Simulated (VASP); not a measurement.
# Si (P6_3/mmc) in VASP: notebook, part 2 of 2

VASP 6.6.1. Earlier steps stand in the parts before.

### Step 4. Single point, r2SCAN (strain +0.080 along x and y, -0.040 along z)

Input file POSCAR:

```
Si
1.0
    4.1378228574      0.0000000000      0.0000000000
   -2.0689114287      3.5834597108      0.0000000000
    0.0000000000      0.0000000000      6.0793171202
Si
4
Direct
    0.3333333333      0.6666666667      0.0630095000
    0.6666666667      0.3333333333      0.5630095000
    0.3333333333      0.6666666667      0.4369905000
    0.6666666667      0.3333333333      0.9369905000
```

Input file INCAR.step1:

```
SYSTEM = Si
  PREC = Accurate
  ENCUT = 520
  ISMEAR = 0
  SIGMA = 0.05
  LREAL = .FALSE.
  LASPH = .TRUE.
  NELM = 60
  NBANDS = 16
  GGA = PE
  ALGO = Normal
  EDIFF = 1E-4
  LWAVE = .TRUE.
  LCHARG = .FALSE.
```

Input file INCAR.step2:

```
SYSTEM = Si
  PREC = Accurate
  ENCUT = 520
  EDIFF = 1E-6
  ISMEAR = 0
  SIGMA = 0.05
  LREAL = .FALSE.
  LASPH = .TRUE.
  NELM = 60
  ALGO = Normal
  ISIF = 2
  LWAVE = .FALSE.
  LCHARG = .FALSE.
  METAGGA = R2SCAN
  LMIXTAU = .TRUE.
  NBANDS = 16
  ISTART = 1
```

Input file KPOINTS:

```
Automatic mesh
0
G
  12 12 6
  0 0 0
```

Potentials or basis: VASP PAW PBE potentials, release 64 (Si).

Run with:

```sh
cat potpaw_PBE.64/Si/POTCAR > POTCAR
cp INCAR.step1 INCAR
mpirun -np 1 vasp_std > vasp.out
cp INCAR.step2 INCAR
mpirun -np 1 vasp_std > vasp.out
```

OUTCAR:

```text
SYSTEM = Si
   PREC = Accurate
   ENCUT = 520
   EDIFF = 1E-6
   ISMEAR = 0
   LREAL = .FALSE.
   LASPH = .TRUE.
   NELM = 60
   ISIF = 2
   METAGGA = R2SCAN
   ISTART = 1

 ion  position               nearest neighbor table
   1  0.333  0.667  0.063-   3 2.27   4 2.51   4 2.51   4 2.51
   2  0.667  0.333  0.563-   4 2.27   3 2.51   3 2.51   3 2.51
   3  0.333  0.667  0.437-   1 2.27   2 2.51   2 2.51   2 2.51
   4  0.667  0.333  0.937-   2 2.27   1 2.51   1 2.51   1 2.51

  LATTYP: Found a hexagonal cell.
 ALAT       =     4.1378228574
 C/A-ratio  =     1.4692067132

  Lattice vectors:

 A1 = (   4.1378228574,   0.0000000000,   0.0000000000)
 A2 = (  -2.0689114287,   3.5834597108,   0.0000000000)
 A3 = (   0.0000000000,   0.0000000000,   6.0793171202)

Analysis of symmetry for initial positions (statically):
=====================================================================
 Subroutine PRICEL returns:
 Original cell was already a primitive cell.

 Routine SETGRP: Setting up the symmetry group for a
 hexagonal supercell.

[... 169 lines left out ...]
  free energy    TOTEN  =       -34.26108022 eV

  energy without entropy =      -34.26094511  energy(sigma->0) =      -34.26101266

 E-fermi :   4.8664     XC(G=0):  -9.3733

 val. band max:        4.8309855086   @ k =   0.0833   0.0000   0.0000
 cond. band min:       4.9495962541   @ k =   0.0000   0.0000   0.0000
 fundamental gap:      0.1186107455
 Fermi energy:         4.8663610768

 k-point     1 :       0.0000    0.0000    0.0000
  band No.  band energies     occupation
      1      -7.1944      2.00000
      2      -4.1998      2.00000
      3      -2.4609      2.00000
      4       2.8188      2.00000
      5       2.8188      2.00000
      6       4.4460      2.00000
[... 433 lines left out ...]
      3      -2.3914      2.00000
      4       0.3052      2.00000
      5       0.6007      2.00000
      6       1.8795      2.00000
[... 8 lines left out ...]
     15      11.6976      0.00000
     16      11.7671      0.00000

 [... further k-points ...]
[... 5 lines left out ...]
  --------------------------------------------------------------------------------------
  -------------------------------------------------------------------------------------
  Total       -8.2623785     -8.2623785      4.9854582      0.0000000     -0.0000000      0.0000000
  in kB     -146.8542263   -146.8542263     88.6107568      0.0000000     -0.0000000      0.0000000
  external PRESSURE =     -68.3658986 kB  Pullay stress =       0.0000000 kB

 VOLUME and BASIS-vectors are now :
 -----------------------------------------------------------------------------
  energy-cutoff  :      520.00
  volume of cell :       90.14
      direct lattice vectors                 reciprocal lattice vectors
     4.137822857  0.000000000  0.000000000     0.241672985  0.139529963  0.000000000
    -2.068911429  3.583459711  0.000000000     0.000000000  0.279059926  0.000000000
     0.000000000  0.000000000  6.079317120     0.000000000  0.000000000  0.164492159

 POSITION                                       TOTAL-FORCE (eV/Angst)
 -----------------------------------------------------------------------------------
     -0.00000      2.38897      0.38305        -0.000000      0.000000     -1.148202
      2.06891      1.19449      3.42271         0.000000     -0.000000     -1.148202
     -0.00000      2.38897      2.65660        -0.000000      0.000000      1.148202
      2.06891      1.19449      5.69626         0.000000     -0.000000      1.148202
 -----------------------------------------------------------------------------------
    total drift:                               -0.000000      0.000000     -0.000000

  FREE ENERGIE OF THE ION-ELECTRON SYSTEM (eV)
  ---------------------------------------------------
  free  energy   TOTEN  =       -34.2610802183 eV

  energy  without entropy=      -34.2609451115  energy(sigma->0) =      -34.26101266
```

OUTCAR.step1:

```text
SYSTEM = Si
   PREC = Accurate
   ENCUT = 520
   ISMEAR = 0
   LREAL = .FALSE.
   LASPH = .TRUE.
   NELM = 60
[... 687 lines left out ...]
      2.06891      1.19449      3.42271         0.000000     -0.000000     -1.195051
     -0.00000      2.38897      2.65660        -0.000000      0.000000      1.195051
      2.06891      1.19449      5.69626         0.000000     -0.000000      1.195051
 -----------------------------------------------------------------------------------
    total drift:                               -0.000000      0.000000     -0.000000

  FREE ENERGIE OF THE ION-ELECTRON SYSTEM (eV)
  ---------------------------------------------------
  free  energy   TOTEN  =       -20.9858727292 eV

  energy  without entropy=      -20.9857399335  energy(sigma->0) =      -20.98580633
```

Wall time 2.8 min (1 thread of Intel Xeon Platinum 8488C (Sapphire Rapids), shared host); peak memory 0.25 GiB.

Results:

```yaml
Free_energy: -34.2611 eV
Pressure: -6.8 GPa
Largest_force: 1.148 eV/Å
Band_gap_on_the_k_mesh: zero (bands 8 and 9 overlap by 0.15 eV)
```

Forces on the atoms (eV/Å):
```
Si   0.000  0.000 -1.148
Si   0.000  0.000 -1.148
Si   0.000  0.000  1.148
Si   0.000  0.000  1.148
```

Stress tensor (GPa, compression positive):
```
-14.69   0.00   0.00
  0.00 -14.69   0.00
  0.00   0.00   8.86
```

Caveat: the cell differs from its parent crystal (strain +0.080 along x and y, -0.040 along z); the stress differs between the axes, so the cell is off its rest shape; semilocal functionals underestimate gaps, so a narrow gap can read as zero; the PAW data sets were made with another functional, which shifts forces and pressure a little.

### Step 5. Overview

| cell | gap on the mesh (eV) | pressure (GPa) | largest force (eV/Å) |
| --- | --- | --- | --- |
| a = 3.678, b = 3.678, c = 6.333 Å, angles 90.0, 90.0, 120.0°, 4 atoms | 0.61 | 9.6 | 0.58 |
| a = 3.985, b = 3.985, c = 6.333 Å, angles 90.0, 90.0, 120.0°, 4 atoms | 0.57 | -6.3 | 0.35 |
| a = 4.138, b = 4.138, c = 6.079 Å, angles 90.0, 90.0, 120.0°, 4 atoms | none | -6.8 | 1.15 |

Alike in all rows: task single point; level r2SCAN; potentials or basis VASP PAW PBE potentials, release 64 (Si); no spin polarisation; k mesh 12 × 12 × 6; cutoff (eV) 520; smearing gaussian 0.05 eV.

Caveats: the stress differs between the axes, so the cell is off its rest shape; the PAW data sets were made with another functional, which shifts forces and pressure a little; semilocal functionals underestimate gaps, so a narrow gap can read as zero (at least some runs).

Total energies depend on the potentials used, so only differences within one code and one set of settings carry meaning.
